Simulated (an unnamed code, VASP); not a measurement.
**Al34Ga20O81 (amorphous 37Ga2O3-63Al2O3 (mol %)): VASP beside the unnamed code**

Wanted: the spread between two codes on one cell, functional and k mesh. The cell is taken from a series of runs on this material, whose earlier steps may have relaxed, scaled, displaced or heated it; both programs get it as it stands.

Program: the unnamed code. Level of theory: plane waves, with VASP 6.6.1 beside it; PBE. Results are calculated unless marked as measured.

## Step 1: Set-up

The cell holds 135 atoms: 20 Ga, 34 Al and 81 O. Cell: a = 11.052 Å, b = 11.052 Å, c = 11.052 Å, α = 90.0°, β = 90.0°, γ = 90.0°. As first built, before any earlier steps moved the atoms or strained the cell (in the runner's words): 135 atoms (20 Fe, 34 Al, 81 O) placed at random at 3.55 g/cm^3, melted at 5000 K for 10 ps at fixed volume with the Morse and Coulomb pair potential with partial charges (Pedone, Malavasi, Menziani, Cormack and Segre, J. Phys. Chem. B 110, 11780 (2006)). Quenched from 5000 K to 300 K at 50 K/ps and fixed volume, held 10 ps at zero pressure, then minimised at fixed cell. Then Fe was replaced by Ga and the cell scaled by 1.006 (the potential has no terms for the new elements, so the cell is a start for a DFT relaxation).

## Step 2: VASP: single point, PBE

With cell and atoms fixed, the geometry can't cause a difference; cores, projectors, grids and the points listed under the comparison can.

Lines of VASP's logs that name or quote its potential files are left out.

Input file INCAR:

```
SYSTEM = Al34Ga20O81
PREC = Accurate
ENCUT = 600
EDIFF = 1E-06
NELM = 120
ISMEAR = 0
SIGMA = 0.05
LREAL = Auto
ALGO = Normal
GGA = PE
NBANDS = 518
LORBIT = 11
LWAVE = .FALSE.
LCHARG = .FALSE.
ISIF = 2
LASPH = .TRUE.
GGA_COMPAT = .FALSE.
EFERMI = MIDGAP
```

Input file POSCAR:

```
Al34Ga20O81
1.0
   11.0522700000      0.0000000000      0.0000000000
    0.0000000000     11.0522700000      0.0000000000
    0.0000000000      0.0000000000     11.0522700000
Ga Al O
20 34 81
Direct
    0.6841400000      0.8312700000      0.4726200000
    0.2454100000      0.6238700000      0.3618500000
    0.3194100000      0.2168900000      0.3822800000
    0.5711500000      0.5977900000      0.8208900000
    0.0950800000      0.4124900000      0.6955100000
    0.8419400000      0.4283400000      0.8367900000
    0.2268600000      0.7700000000      0.1268100000
    0.5323900000      0.8949700000      0.7691200000
    0.7460000000      0.5240700000      0.3192000000
    0.4530600000      0.5764000000      0.0875100000
    0.1539000000      0.4619900000      0.1595600000
    0.3808000000      0.7780500000      0.5159600000
    0.3792000000      0.5177900000      0.6276000000
    0.8661300000      0.1397800000      0.9942700000
    0.4722200000      0.8511200000      0.0538100000
    0.9598400000      0.6464600000      0.2032000000
    0.8662000000      0.7145600000      0.7363600000
    0.7179600000      0.9402000000      0.9491900000
    0.3134500000      0.4305300000      0.8850000000
    0.3270900000      0.2071100000      0.1292700000
    0.9498600000      0.8247800000      0.0044700000
    0.1442000000      0.8852200000      0.4732800000
    0.8526300000      0.3829400000      0.1280300000
    0.0763000000      0.5886100000      0.9179500000
    0.3272900000      0.7283300000      0.8508600000
    0.4294700000      0.2888300000      0.5958100000
    0.2010700000      0.9828800000      0.9941200000
    0.7466900000      0.0226500000      0.6599900000
    0.0269800000      0.9426900000      0.2274000000
    0.6605300000      0.5968300000      0.5481300000
[... 99 atom lines left out ...]
    0.9564300000      0.6593300000      0.0024300000
    0.2895700000      0.8960300000      0.8710200000
    0.8037000000      0.3659000000      0.2808800000
    0.1964200000      0.2675600000      0.4892800000
    0.8986900000      0.6132100000      0.3637100000
    0.5883100000      0.2926000000      0.6068500000
```

Input file KPOINTS:

```
Automatic mesh
0
Gamma
1 1 1
0 0 0
```

Potentials, in the order of the species: Ga_d, Al and O (PBE family, release 64).

Launch:

```bash
> export OMP_NUM_THREADS=3
> mpirun -np 1 vasp_gam
```

Numbers of over 12 decimals in the logs are rounded to 6 here.

What it wrote:

```text
[banner, memory and clock lines left out]
running    1 mpi-ranks, on    1 nodes
[...]
Offloading initialized ...    1 GPUs detected
[...]
LDA part: xc-table for (Slater+PW92), standard interpolation
 POSCAR, INCAR and KPOINTS ok, starting setup
[...]
entering main loop
       N       E                     dE             d eps       ncg     rms          rms(c)
DAV:   1     0.240610136985E+05    0.24061E+05   -0.34091E+05  1060   0.290E+03
DAV:   2     0.546491547031E+04   -0.18596E+05   -0.17457E+05  1036   0.913E+02
DAV:   3    -0.277137803512E+03   -0.57421E+04   -0.53248E+04  1452   0.368E+02
DAV:   4    -0.100782495642E+04   -0.73069E+03   -0.71889E+03  1448   0.140E+02
[...]
DAV:  17    -0.911246058716E+03   -0.11793E-04   -0.13738E-04  1200   0.387E-02    0.678E-03
DAV:  18    -0.911246058592E+03    0.12475E-06   -0.13828E-05  1088   0.241E-02    0.425E-03
DAV:  19    -0.911246058877E+03   -0.28504E-06   -0.92170E-06   968   0.105E-02
   1 F= -.91124606E+03 E0= -.91124606E+03  d E =0.000000E+00
```

Parts of OUTCAR (step 2):

```text
  Total       54.7819821     92.6051151     55.8299654     -4.1908600     -0.9298549     -7.9949960
  in kB       65.0120508    109.8983320     66.2557361     -4.9734675     -1.1034974     -9.4879934
  external PRESSURE =      80.3887063 kB  Pullay stress =       0.0000000 kB

 POSITION                                       TOTAL-FORCE (eV/Angst)
 -----------------------------------------------------------------------------------
      7.56130      9.18742      5.22352         0.028469      0.007879     -0.008033
      2.71234      6.89518      3.99926        -0.020065     -0.012094      0.004941
      3.53021      2.39713      4.22506        -0.002158      0.016855      0.028350
[...]
9.14012      5.14362     11.01292        -0.005722      0.000825      0.033280
      8.33540      8.64409      0.11185         0.008268     -0.022106      0.005380
      5.92236      9.40382      6.10262        -0.007026      0.009702      0.035450
      4.25778      6.31162      9.07657        -0.009037      0.042593      0.001080
     10.21429      0.47801      3.43471         0.017495      0.009870     -0.005821
      6.63932      6.19612     10.95059         0.043070     -0.000545      0.016379
      7.92149      9.60962      3.45317        -0.002736     -0.001674     -0.025586
      6.07610      6.38346      7.23824         0.013322      0.009072     -0.037033
      8.85906     10.33343      5.94159         0.008922      0.018875      0.012588
     11.01458      7.41640      7.02538         0.044119     -0.000236     -0.020135
[...]
-----------------------------------------------------------------------------------
    total drift:                                0.001461     -0.031320      0.012689

  FREE ENERGIE OF THE ION-ELECTRON SYSTEM (eV)
  ---------------------------------------------------
  free  energy   TOTEN  =      -911.2460588766 eV

  energy  without entropy=     -911.2460588766  energy(sigma->0) =     -911.24605888

[... 3 further parts left out ...]
[key lines of the parts left out:]
E-fermi :   6.2527
```

The run ends at a pressure of 8.04 GPa, with forces up to 0.058 eV/Å.

## Step 3: unnamed code: single point, PBE

The unnamed code runs on its PAW soft_1 files.

The same cell, functional, mesh and smearing now go to the unnamed code, which takes its cutoff from its data sets.

Input file input.yaml:

```yaml
crystal:
  lattice:
    - [11.05227, 0.0, 0.0]
    - [0.0, 11.05227, 0.0]
    - [0.0, 0.0, 11.05227]
  atoms:
    - { symbol: Ga, position: [0.68414, 0.83127, 0.47262] }
    - { symbol: Ga, position: [0.24541, 0.62387, 0.36185] }
    - { symbol: Ga, position: [0.31941, 0.21689, 0.38228] }
    - { symbol: Ga, position: [0.57115, 0.59779, 0.82089] }
    - { symbol: Ga, position: [0.09508, 0.41249, 0.69551] }
    - { symbol: Ga, position: [0.84194, 0.42834, 0.83679] }
    - { symbol: Ga, position: [0.22686, 0.77, 0.12681] }
    - { symbol: Ga, position: [0.53239, 0.89497, 0.76912] }
    - { symbol: Ga, position: [0.746, 0.52407, 0.3192] }
    - { symbol: Ga, position: [0.45306, 0.5764, 0.08751] }
    - { symbol: Ga, position: [0.1539, 0.46199, 0.15956] }
    - { symbol: Ga, position: [0.3808, 0.77805, 0.51596] }
    - { symbol: Ga, position: [0.3792, 0.51779, 0.6276] }
    - { symbol: Ga, position: [0.86613, 0.13978, 0.99427] }
    - { symbol: Ga, position: [0.47222, 0.85112, 0.05381] }
    - { symbol: Ga, position: [0.95984, 0.64646, 0.2032] }
    - { symbol: Ga, position: [0.8662, 0.71456, 0.73636] }
    - { symbol: Ga, position: [0.71796, 0.9402, 0.94919] }
    - { symbol: Ga, position: [0.31345, 0.43053, 0.885] }
    - { symbol: Ga, position: [0.32709, 0.20711, 0.12927] }
    - { symbol: Al, position: [0.94986, 0.82478, 0.00447] }
    - { symbol: Al, position: [0.1442, 0.88522, 0.47328] }
    - { symbol: Al, position: [0.85263, 0.38294, 0.12803] }
    - { symbol: Al, position: [0.0763, 0.58861, 0.91795] }
    - { symbol: Al, position: [0.32729, 0.72833, 0.85086] }
    - { symbol: Al, position: [0.42947, 0.28883, 0.59581] }
    - { symbol: Al, position: [0.20107, 0.98288, 0.99412] }
    - { symbol: Al, position: [0.74669, 0.02265, 0.65999] }
    - { symbol: Al, position: [0.02698, 0.94269, 0.2274] }
    - { symbol: Al, position: [0.66053, 0.59683, 0.54813] }
[... 99 atom lines left out ...]
    - { symbol: O, position: [0.95643, 0.65933, 0.00243] }
    - { symbol: O, position: [0.28957, 0.89603, 0.87102] }
    - { symbol: O, position: [0.8037, 0.3659, 0.28088] }
    - { symbol: O, position: [0.19642, 0.26756, 0.48928] }
    - { symbol: O, position: [0.89869, 0.61321, 0.36371] }
    - { symbol: O, position: [0.58831, 0.2926, 0.60685] }
kpoints:
  mp_grid: { grid: [1, 1, 1] }
hamiltonian:
  xc: pbe
  pseudopotentials: { kind: paw, paw: { folder: soft_1 } }
scf:
  occupations: { method: gaussian, width: 0.05 }
output:
  forces: true
  stress: true
  populations: true
  dos:
    method: { smearing: { sigma: 0.15 } }
    de: 0.1
    projected: { site_lists: { Al: [Al], Ga: [Ga], O: [O] } }
  eigenvalues: true
  write_density: true
  write_potential: true
  volumetric_format: npy
  elf: true
```

Launch:

```bash
> dft run input.yaml --threads 4 --pin off --max-ram 8192MiB --backend cpu --events-out ev --progress --plain --runs-dir out
```

What it wrote:

```text
Engine: dft, aarch64-unknown-linux-gnu
Pseudopotentials: kind: paw
Pseudopotential: Ga, paw, valence charge 13, recommended cutoff 420 eV (normal), soft_1/Ga.paw
Pseudopotential: Al, paw, valence charge 3, recommended cutoff 420 eV (normal), soft_1/Al.paw
Pseudopotential: O, paw, valence charge 6, recommended cutoff 420 eV (normal), soft_1/O.paw
Functional definition: PBE
  parameter kappa = 0.804
  parameter beta = 0.066725
  exchange = pbe_x(kappa = kappa, mu = beta*pi^2/3)
  correlation = pbe_c(beta = beta)
Crystal: 135 atoms, lattice volume = 1350.064 Å³
Basis set: ecut = 420 eV, 26529 PW (Γ), exchange–correlation on 150×150×150 points (8 copies of the dense FFT grid, shifted against one another)
Bands: 559, of which v1, the nominal top of the filled ones, is band 424 counted from 1 (423 counted from 0)
Symmetry: 1 space group operations
Space group: P1 (ITA 1), of the structure as read, at distance tolerance 1.1e-4 Å
k-points: 1
Non-local potential: Ga, projectors of the file, l = 0: 2, l = 1: 2, l = 2: 3, l = 3: 1
Non-local potential: Al, projectors of the file, l = 0: 2, l = 1: 2, l = 2: 1
Non-local potential: O, projectors of the file, l = 0: 2, l = 1: 2, l = 2: 1
PAW form: soft (Blöchl's): semilocal exchange-correlation on the pseudo side does not see the compensation charge
PAW one-centre angular grid: Ga, 590 points (default); XC on 64 Gauss nodes
PAW one-centre angular grid: Al, 110 points (default); XC on 64 Gauss nodes
PAW one-centre angular grid: O, 110 points (default); XC on 64 Gauss nodes
Initial density: superposition of atomic densities (chi_scale 0.1, normalization cell, long waves 26 % of neutral atoms (reshape's long-wave potential 1.26 eV rms, cloud 1.88 Å wide))
Initial wavefunctions: pseudopotential atomic-orbital guess
Functional: x = pbe(κ = 0.804, μ = 0.219515), c = pbe(β = 0.066725)
SCF iter   1: F=—  HF=-140077.231182 eV  |F-HF|=—  |Δ(HF+E_count)|=         —  Δρ=1.31e-1  dr2=1.77e2  ethr=3.10e-3  ⟨swp⟩=5.0  Hψ=1987  notcnv=0  defer=84
preconditioner: auto → Resta (q_TF=auto, 2.525 Å⁻¹)  ε∞=3.5  [insulator: Δε(μ)=2.457 eV  Ē_g=18.537 eV  σ=0.050 eV  W_gap=1.00  n_scr=364 (ndim 8)  ℏωp=29.4 eV  f_vac=0.001  D(μ)=0.00/eV (n_scr^D=0)  ε∞_Penn≈3.5]
SCF iter   2: F=—  HF=-140031.938851 eV  |F-HF|=—  |Δ(HF+E_count)|=    4.53e1  Δρ=5.44e-2  dr2=3.60e1  ethr=3.10e-3  ⟨swp⟩=2.0  Hψ=1063  notcnv=0  defer=131
SCF iter   3: F=—  HF=-140020.794113 eV  |F-HF|=—  |Δ(HF+E_count)|=    1.11e1  Δρ=1.64e-2  dr2=3.80e0  ethr=3.10e-3  ⟨swp⟩=3.0  Hψ=778  notcnv=0  defer=131
SCF iter   4: F=—  HF=-140019.848844 eV  |F-HF|=—  |Δ(HF+E_count)|=   9.45e-1  Δρ=6.22e-3  dr2=5.72e-1  ethr=4.49e-4  ⟨swp⟩=3.0  Hψ=992  notcnv=0  defer=130
SCF iter   5: F=—  HF=-140019.870479 eV  |F-HF|=—  |Δ(HF+E_count)|=   2.16e-2  Δρ=2.01e-3  dr2=9.07e-2  ethr=6.75e-5  ⟨swp⟩=3.0  Hψ=781  notcnv=0  defer=130
SCF iter   6: F=—  HF=-140019.870711 eV  |F-HF|=—  |Δ(HF+E_count)|=   2.32e-4  Δρ=4.60e-4  dr2=4.36e-3  ethr=1.07e-5  ⟨swp⟩=3.0  Hψ=778  notcnv=0  defer=130
SCF iter   7: F=—  HF=-140019.871665 eV  |F-HF|=—  |Δ(HF+E_count)|=   9.54e-4  Δρ=2.67e-4  dr2=9.58e-4  ethr=5.14e-7  ⟨swp⟩=2.0  Hψ=829  notcnv=0  defer=130
SCF iter   8: F=—  HF=-140019.871615 eV  |F-HF|=—  |Δ(HF+E_count)|=   4.97e-5  Δρ=1.32e-4  dr2=1.56e-4  ethr=1.13e-7  ⟨swp⟩=2.0  Hψ=844  notcnv=0  defer=130
SCF iter   9: F=—  HF=-140019.871443 eV  |F-HF|=—  |Δ(HF+E_count)|=   1.73e-4  Δρ=2.64e-5  dr2=1.08e-5  ethr=1.84e-8  ⟨swp⟩=2.0  Hψ=830  notcnv=0  defer=130
SCF iter  10: F=—  HF=-140019.868988 eV  |F-HF|=—  |Δ(HF+E_count)|=   2.45e-3  Δρ=1.33e-5  dr2=1.97e-6  ethr=1.27e-9  ⟨swp⟩=2.0  Hψ=983  notcnv=0  defer=130
SCF iter  11: F=—  HF=-140019.868990 eV  |F-HF|=—  |Δ(HF+E_count)|=   1.41e-6  Δρ=3.53e-6  dr2=1.52e-7  ethr=2.32e-10  ⟨swp⟩=2.0  Hψ=847  notcnv=0  defer=130
SCF iter  12: F=-140019.868990 eV  HF=-140019.868990 eV  |F-HF|=5.17e-8  |Δ(HF+E_count)|=   4.79e-8  Δρ=1.77e-6  dr2=2.99e-8  ethr=1.18e-11  ⟨swp⟩=20.0  Hψ=4853  notcnv=0
SCF 1 converged in 12 iterations: F = -140019.868990 eV  dr2 = 2.99e-8
  greatest PAW one-centre occupation: 0.998 electrons in one spin orbital (limit 2), on the Ga atom at site 19 (counted from 0), in its partial waves of l = 2
SCF converged after 12 iterations
Free energy (F): -140019.868990 eV
Harris-Foulkes:  -140019.868990 eV  (|F-HF|=5.17e-8)
Internal energy: -140019.868990 eV  (E = F + TS)
E sigma→0 (E₀):  -140019.868990 eV
Fermi energy:    8.757805 eV
--- Per-component energies (eV) ---
  E_band       = -792.605283
  E_kinetic    = 16986.683619
  E_local      = -65719.081031  (includes V_loc(G=0)·N_el)
  E_nonlocal   = 2846.865254
  E_hartree    = 33424.200009
  E_xc         = -8403.015814
  E_vxc        = -9594.898970  (∫ρ·V_xc dr)
  E_paw        = -69211.577126  (= ΣΔE_a)
  E_vpaw       = -12160.634399  (= ΣTr[D̂ρ^β])
[...]
atom 135  O     -0.00179455    -0.00624083    -0.00020233
  max |Σ_I F_I| component: 8.57e-5 eV/Å
--- Stress (GPa, compression-positive) ---
        6.531855      -0.520223      -0.934798
       -0.520221      10.979417      -0.107417
       -0.934791      -0.107408       6.622431
  P = ⅓ Tr σ = 8.0446 GPa (80.446 kbar)
--- Band table (eV) ---
  k-point 0: bands = [... 420 lower, 7.1459, 7.1669, 7.2453, 7.2912, 10.2244, 11.8481, 11.9521, 12.1054, ... 131 higher]
--- Löwdin populations: 135 sites ---
  site symbol       q [e]
     0     Ga     11.9241
     1     Ga     11.9253
     2     Ga     11.9146
     3     Ga     11.9369
     4     Ga     11.9085
     5     Ga     11.9099
     6     Ga     11.9346
     7     Ga     11.9407
     8     Ga     11.9290
     9     Ga     11.9269
    10     Ga     11.9115
    11     Ga     11.9717
    12     Ga     11.9301
    13     Ga     11.8925
    14     Ga     11.9135
    15     Ga     11.9360
    16     Ga     11.9009
    17     Ga     11.9117
    18     Ga     11.9285
    19     Ga     11.9173
    20     Al      1.7290
    21     Al      1.7311
    22     Al      1.6652
    23     Al      1.6617
[...]
127      O      6.7590
   128      O      6.8178
   129      O      6.7850
   130      O      6.8111
   131      O      6.7794
   132      O      6.7843
   133      O      6.7442
   134      O      6.8389
  spilling = 0.005282 (of n_electrons = 848.000000)
```

The job ended after 59 s (4 threads of Arm Neoverse V1, shared host; peak memory 2.2 GiB).

The column dr2 measures how far the density is from self-consistency, as an energy; F and HF (Harris–Foulkes) agree once it is small.

## Step 4: Differences

Known differences besides the potentials themselves: the cutoff is 420 eV in the unnamed code and 600 eV in VASP (PREC = Accurate, projectors in real space). Total energies have different zeros and are not compared.

The two programs side by side:

```tsv
quantity	unnamed code	VASP	difference
pressure (GPa)	8.04	8.04	+0.01
gap on the k mesh (eV)	2.933	2.918	+0.015
```

The largest component of a force difference here is 54 meV/Å. A gap on the mesh is an upper bound, since the band edges may lie between its points.

## Step 5: Outcome

```yaml
r_m_s_force_difference_single_point_pbe: 17 meV/Å
```

**Reading.** The r.m.s. force difference is 17 meV/Å (single point, PBE), beyond the 12 meV/Å picked in this series as the mark of a large difference. What causes the difference of the single point, PBE pair stays open here. Such differences can come from data sets, numerical settings and the points named under the comparisons, not from the functional's error against experiment.

[Lines on the potential files, build, host, timing and source positions are cut from VASP's logs without a mark.]

[Logs are printed without paths, hosts, clocks, repeated set-up lines and the standing remarks that a program may print on its own settings, such as how far it seeks lower states.]

[Hosts, paths, dates, database ids (printed as entryN), source tags and the programs' standing remarks are cut or masked in the printed files.]

[VASP runs that did not converge can be left out without a line of their own.]
